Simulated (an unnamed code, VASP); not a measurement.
**Cross-check of WS2 (Tungstenite) between VASP and the unnamed code**

Aim: how closely do two programs agree when they are given the same cell, functional and k mesh? The cell is taken from a series of VASP runs on this material, whose earlier steps may have relaxed, scaled or displaced it; both programs get it as it stands.

Calculated with the unnamed code; plane waves, with VASP 6.6.1 beside it; zone-centre phonons at PBEsol.

## 1. Set-up

The structure is trigonal, space group R3m (No. 160). Conventional cell: a = 3.144 Å, b = 3.144 Å, c = 19.065 Å, α = 90.00°, β = 90.00°, γ = 120.00°. Nearest to W lie 6 S at 2.40 Å. S has 3 W at 2.40 Å nearest. Nearest to S lie 3 W at 2.40 Å. Farther neighbours and most contacts between anions are not listed.

## 2. The unnamed code: zone-centre phonons, PBEsol

The unnamed code runs on its default PAW (the set named soft_2) files.

Second derivatives magnify differences that forces hide, and they need a tight electronic threshold.

The input, input.yaml:

```yaml
crystal:
  lattice:
    - [1.5717910557, 0.9074739892, 6.3551120885]
    - [-1.5717910557, 0.9074739892, 6.3551120885]
    - [0.0, -1.8149479783, 6.3551120885]
  atoms:
    - { symbol: W, position: [0.9993292634, 0.9993292634, 0.9993292634] }
    - { symbol: S, position: [0.5837860953, 0.5837860953, 0.5837860953] }
    - { symbol: S, position: [0.7481846413, 0.7481846413, 0.7481846413] }
hamiltonian:
  xc: pbesol
  pseudopotentials: { kind: paw }
kpoints:
  mp_grid: { grid: [12, 12, 12] }
scf:
  occupations: { method: fixed }
phonons:
  method: dfpt
  qpoints: [[0, 0, 0]]
  dielectric: true
  rigid_motions: translations
```

On the command line:

```bash
dft run input.yaml --threads 4 --pin off --max-ram 9216MiB --backend cpu --events-out ev --progress --plain --runs-dir out
```

Numbers of over 12 decimals in the logs are rounded to 6 here.

Log:

```text
Engine: dft, aarch64-unknown-linux-gnu
Pseudopotentials: kind: paw
Pseudopotential: W, paw, valence charge 14, recommended cutoff 420 eV (normal), W.paw
Pseudopotential: S, paw, valence charge 6, recommended cutoff 420 eV (normal), S.paw
Functional definition: PBEsol
  exchange = pbesol_x
  correlation = pbesol_c
Crystal: 3 atoms, lattice volume = 54.388 Å³
Basis set: ecut = 420 eV, 1035 PW (Γ), exchange–correlation on 90×90×90 points (8 copies of the dense FFT grid, shifted against one another)
Bands: 17, of which v1, the nominal top of the filled ones, is band 13 counted from 1 (12 counted from 0)
Symmetry: 6 space group operations
k-points: 476 of 1728 (irreducible under 2 space group operations, time reversal used)
Non-local potential: W, projectors of the file, l = 0: 3, l = 1: 2, l = 2: 2, l = 3: 1
Non-local potential: S, projectors of the file, l = 0: 2, l = 1: 2, l = 2: 2
PAW form: soft (Blöchl's): semilocal exchange-correlation on the pseudo side does not see the compensation charge
PAW frozen core: W, regenerated for the run's functional, and the local potential with it (the file was generated under x = pbe(κ = 0.804, μ = 0.219515), c = pbe(β = 0.066725))
PAW frozen core: S, regenerated for the run's functional, and the local potential with it (the file was generated under x = pbe(κ = 0.804, μ = 0.219515), c = pbe(β = 0.066725))
PAW one-centre angular grid: W, 590 points (default); XC on 64 Gauss nodes
PAW one-centre angular grid: S, 110 points (default); XC on 64 Gauss nodes
Initial density: superposition of atomic densities (neutral atoms: chi_scale 0, normalization atom), corrected by the library's trained network
Initial wavefunctions: pseudopotential atomic-orbital guess
Functional: x = pbesol(κ = 0.804, μ = 0.123457), c = pbesol(β = 0.046)
SCF iter   1: F=—  HF=-12029.085154 eV  |F-HF|=—  |Δ(HF+E_count)|=         —  Δρ=8.81e-3  dr2=7.86e-2  ethr=1.77e-3  ⟨swp⟩=5.0  Hψ=40270  notcnv=0  defer=706
preconditioner: auto → none  [insulator: Δε(μ)=1.140 eV  Ē_g=8.820 eV  n_scr=16 (ndim 8)  ℏωp=21.4 eV  f_vac=0.027  ε∞_Penn≈6.9]
SCF iter   2: F=—  HF=-12029.113518 eV  |F-HF|=—  |Δ(HF+E_count)|=   2.84e-2  Δρ=1.11e-2  dr2=2.41e-1  ethr=3.02e-4  ⟨swp⟩=3.3  Hψ=17303  notcnv=0  defer=942  recentre
SCF iter   3: F=—  HF=-12029.074894 eV  |F-HF|=—  |Δ(HF+E_count)|=   3.86e-2  Δρ=3.46e-3  dr2=5.07e-3  ethr=3.02e-4  ⟨swp⟩=2.4  Hψ=12628  notcnv=0  defer=937
SCF iter   4: F=—  HF=-12029.076075 eV  |F-HF|=—  |Δ(HF+E_count)|=   1.18e-3  Δρ=9.65e-4  dr2=1.76e-4  ethr=1.95e-5  ⟨swp⟩=2.4  Hψ=14518  notcnv=0  defer=952
SCF iter   5: F=—  HF=-12029.076296 eV  |F-HF|=—  |Δ(HF+E_count)|=   2.21e-4  Δρ=2.66e-4  dr2=4.58e-5  ethr=6.79e-7  ⟨swp⟩=2.0  Hψ=12053  notcnv=0  defer=952
SCF iter   6: F=—  HF=-12029.076303 eV  |F-HF|=—  |Δ(HF+E_count)|=   7.45e-6  Δρ=1.33e-4  dr2=1.87e-5  ethr=1.76e-7  ⟨swp⟩=2.0  Hψ=11875  notcnv=0  defer=151
SCF iter   7: F=—  HF=-12029.076302 eV  |F-HF|=—  |Δ(HF+E_count)|=   1.26e-6  Δρ=5.98e-5  dr2=3.59e-6  ethr=7.18e-8  ⟨swp⟩=1.0  Hψ=8093  notcnv=0  defer=12
SCF iter   8: F=—  HF=-12029.076301 eV  |F-HF|=—  |Δ(HF+E_count)|=   6.55e-7  Δρ=1.27e-5  dr2=9.77e-8  ethr=1.38e-8  ⟨swp⟩=2.6  Hψ=11177  notcnv=0  defer=1
SCF iter   9: F=—  HF=-12029.076254 eV  |F-HF|=—  |Δ(HF+E_count)|=   4.71e-5  Δρ=2.46e-6  dr2=2.24e-9  ethr=3.76e-10  ⟨swp⟩=2.0  Hψ=11491  notcnv=0
SCF iter  10: F=-12029.076254 eV  HF=-12029.076254 eV  |F-HF|=5.46e-12  |Δ(HF+E_count)|=   1.91e-9  Δρ=4.16e-7  dr2=9.23e-11  ethr=1.00e-12  ⟨swp⟩=6.7  Hψ=54150  notcnv=0
SCF 1 converged in 10 iterations: F = -12029.076254 eV  dr2 = 9.23e-11
  greatest PAW one-centre occupation: 1.000 electrons in one spin orbital (limit 2), on the W atom at site 0 (counted from 0), in its partial waves of l = 0
NSCF: frozen V_eff on 5 k-points
DFPT response loops at Γ: preconditioner auto → Resta (q_TF=auto, 2.413 Å⁻¹)  ε∞=7.3 (no band partly filled); β = 1.00, the filter's whole step (`scf.mixing.beta` (0.50) is not read by the response loops at its default; to damp them type it under 1.00, their step now; it binds the ground state too); Broyden in place of MSR1
── the response to a field inside a basis, on 12×12×12 k-points: an SCF that follows is theirs, and a resumed run solves both again ──
Bands: 14, of which v1, the nominal top of the filled ones, is band 13 counted from 1 (12 counted from 0)
k-points: 182 of 1728 (time reversal used)
Initial density: handed on by an earlier stage of this run
Initial wavefunctions: pseudopotential atomic-orbital guess (no wavefunctions were taken with the density)
Eigensolver: Dense (182 Hₖ)
SCF iter   1: F=—  HF=-12029.071077 eV  |F-HF|=—  |Δ(HF+E_count)|=         —  Δρ=1.77e-4  dr2=2.59e-6  ethr=1.00e-1
preconditioner: auto → none  [insulator: Δε(μ)=1.161 eV  Ē_g=7.903 eV  n_scr=16 (ndim 8)  ℏωp=21.4 eV  f_vac=0.022  ε∞_Penn≈8.3]
SCF iter   2: F=—  HF=-12029.071078 eV  |F-HF|=—  |Δ(HF+E_count)|=   1.08e-6  Δρ=8.69e-5  dr2=6.19e-7  ethr=9.96e-9
SCF iter   3: F=—  HF=-12029.071079 eV  |F-HF|=—  |Δ(HF+E_count)|=   7.02e-7  Δρ=2.92e-5  dr2=1.66e-6  ethr=2.38e-9  recentre
SCF iter   4: F=-12029.071079 eV  HF=-12029.071079 eV  |F-HF|=5.57e-10  |Δ(HF+E_count)|=   2.64e-7  Δρ=5.41e-6  dr2=5.38e-9  ethr=2.38e-9
SCF 1 converged in 4 iterations: F = -12029.071079 eV  dr2 = 5.38e-9
DFPT response loops at Γ: preconditioner auto → Resta (q_TF=auto, 2.413 Å⁻¹)  ε∞=7.2 (no band partly filled); β = 1.00, the filter's whole step (`scf.mixing.beta` (0.50) is not read by the response loops at its default; to damp them type it under 1.00, their step now; it binds the ground state too); Broyden in place of MSR1
SCF converged after 10 iterations
Free energy (F): -12029.076254 eV
Harris-Foulkes:  -12029.076254 eV  (|F-HF|=5.46e-12)
Internal energy: -12029.076254 eV  (E = F + TS)
E sigma→0 (E₀):  -12029.076254 eV
Fermi energy:    11.138311 eV
--- Per-component energies (eV) ---
  E_band       = -198.547871
  E_kinetic    = 667.184353
  E_local      = -1892.755337  (includes V_loc(G=0)·N_el)
  E_nonlocal   = 60.348535
  E_hartree    = 759.647855
  E_xc         = -458.853568
  E_vxc        = -415.185730  (∫ρ·V_xc dr)
  E_paw        = -9604.543392  (= ΣΔE_a)
  E_vpaw       = -137.435185  (= ΣTr[D̂ρ^β])
  E_aug_tail   = -0.000068  (compensation charges beyond the density's cutoff)
  E_ewald      = -1560.450324
  E_core_change = 0.345691  (= ΣΔE_core)
  E_smearing   = -0.000000  (= −TS)
  E_closure    = 0.000000  (closes the sum)
  Σ components = -12029.076254   (vs F -12029.076254, Δ=0.00e0)
--- Band table (eV; the first three rows and the last of 476) ---
  k-point 0: bands = [... 9 lower, 9.0248, 9.0248, 9.4757, 9.9906, 13.5590, 13.5590, 13.8188, 13.8188]
  k-point 1: bands = [... 9 lower, 8.4740, 8.8328, 9.7165, 10.0411, 13.4154, 13.5097, 13.7024, 13.7898]
  k-point 2: bands = [... 9 lower, 8.2091, 8.3883, 9.6511, 9.9888, 12.7833, 13.4825, 13.6558, 14.2745]
  k-point 475: bands = [... 9 lower, 7.7440, 9.0461, 9.0461, 11.1383, 13.6226, 13.6226, 13.7244, 13.7244]
--- Phonons (Γ-DFPT): 6 representative perturbations + reference, on 476 of 1728 k-points (Σ response iterations 18) ---
  k mesh reduced under 2 symmetry operations, with k and −k counted as one. Each operation leaves every solved perturbation unchanged. A smaller set is not considered because the run solves the response to a homogeneous field
  ASR residual: 2.488e-4 → 0.000e0 eV/Å²; symmetrization residual: 3.915e-6 eV/Å²
  ASR residual per site (eV/Å²): 1.73e-4 1.68e-4 2.49e-4
  Γ frequencies (cm⁻¹): 0.00 0.00 0.00 296.54 296.54 355.10 355.10 417.08 436.01
  ε∞ (high-frequency dielectric tensor):
       13.406330     0.000000     0.000000
        0.000000    13.406330    -0.000000
        0.000000    -0.000000     5.562599
  ε⁰ (static dielectric tensor: ions relaxed, cell fixed):
       13.468988     0.000000     0.000000
        0.000000    13.468988    -0.000000
        0.000000    -0.000000     5.581800
  ε⁰ − ε∞ (ionic part):
        0.062658     0.000000     0.000000
        0.000000     0.062658    -0.000000
        0.000000    -0.000000     0.019201
  softest optical mode at Γ: 296.54 cm⁻¹; the repairs (sum rule, projections) moved no ω² at Γ by more than (1.55 cm⁻¹)²
  Born effective charges Z* (e; rows j = field, columns β = displacement):
    site 0:
        -0.64428    0.00000    0.00000
         0.00000   -0.64428    0.00000
        -0.00000    0.00000   -0.43591
    site 1:
         0.31849    0.00000    0.00000
         0.00000    0.31849   -0.00000
        -0.00000   -0.00000    0.19397
    site 2:
         0.32579    0.00000    0.00000
         0.00000    0.32579   -0.00000
         0.00000   -0.00000    0.24194
  Z* charge neutrality: 9.638e-4 e pre-enforcement
  solved inside a basis spanned on kpoints, on 12×12×12 k-points, its susceptibility summed on 16×16×16: ε∞ is read to err by 4.3e-2, Z* by 1.5e-2 e (field_mesh: kpoints solves on kpoints); Z* is corrected for what the basis lacks
  optical modes at Γ without the LO–TO term, one row a degenerate level:
      ω (cm⁻¹)  modes    IR ((D/Å)²/amu)
        296.54      2             0.0000
        355.10      2             0.4029
        417.08      1             0.0004
        436.01      1             0.0926
  optical modes at Γ + LO–TO along q̂ = [1.0000, 0.0000, 0.0000]:
      ω (cm⁻¹)  modes    IR ((D/Å)²/amu)
        296.54      1             0.0000
        296.54      1             0.0000
[...]
optical modes at Γ + LO–TO along q̂ = [0.0000, 1.0000, 0.0000]:
      ω (cm⁻¹)  modes    IR ((D/Å)²/amu)
[...]
355.10      1             0.2014
        355.93      1             0.2014
        417.08      1             0.0004
        436.01      1             0.0926
  optical modes at Γ + LO–TO along q̂ = [0.0000, 0.0000, 1.0000]:
      ω (cm⁻¹)  modes    IR ((D/Å)²/amu)
        296.54      2             0.0000
        355.10      2             0.4029
        417.08      1             0.0004
        436.76      1             0.0927
--- Phonons (arbitrary-q DFPT): 1 explicit q-point ---
  q = [0, 0, 0] (of the zone-centre solve; hermiticity 1.67e-7, symmetrization 5.89e-8): -0.00 -0.00 0.00 296.54 296.54 355.10 355.10 417.08 436.01
  sum rule: each row above includes the acoustic sum rule's correction from the zone centre's row sums; it moved no ω² by more than (1.45 cm⁻¹)²
```

Wall time 3.9 min (4 threads of Arm Neoverse V1, shared host); peak memory 1.9 GiB.

In the SCF lines HF is the Harris–Foulkes energy and dr2 the Hartree energy of the density residual, in eV; the loop may stop once dr2 is under the threshold and the program's other checks hold. Hψ counts applications of the Hamiltonian.

(Part 1 of 3 ends here.)

[Lines on the potential files, build, host, timing and source positions are cut from VASP's logs without a mark.]

[Logs are printed without paths, hosts, clocks, repeated set-up lines and the standing remarks that a program may print on its own settings, such as how far it seeks lower states.]

[Hosts, paths, dates, database ids (printed as entryN), source tags and the programs' standing remarks are cut or masked in the printed files.]
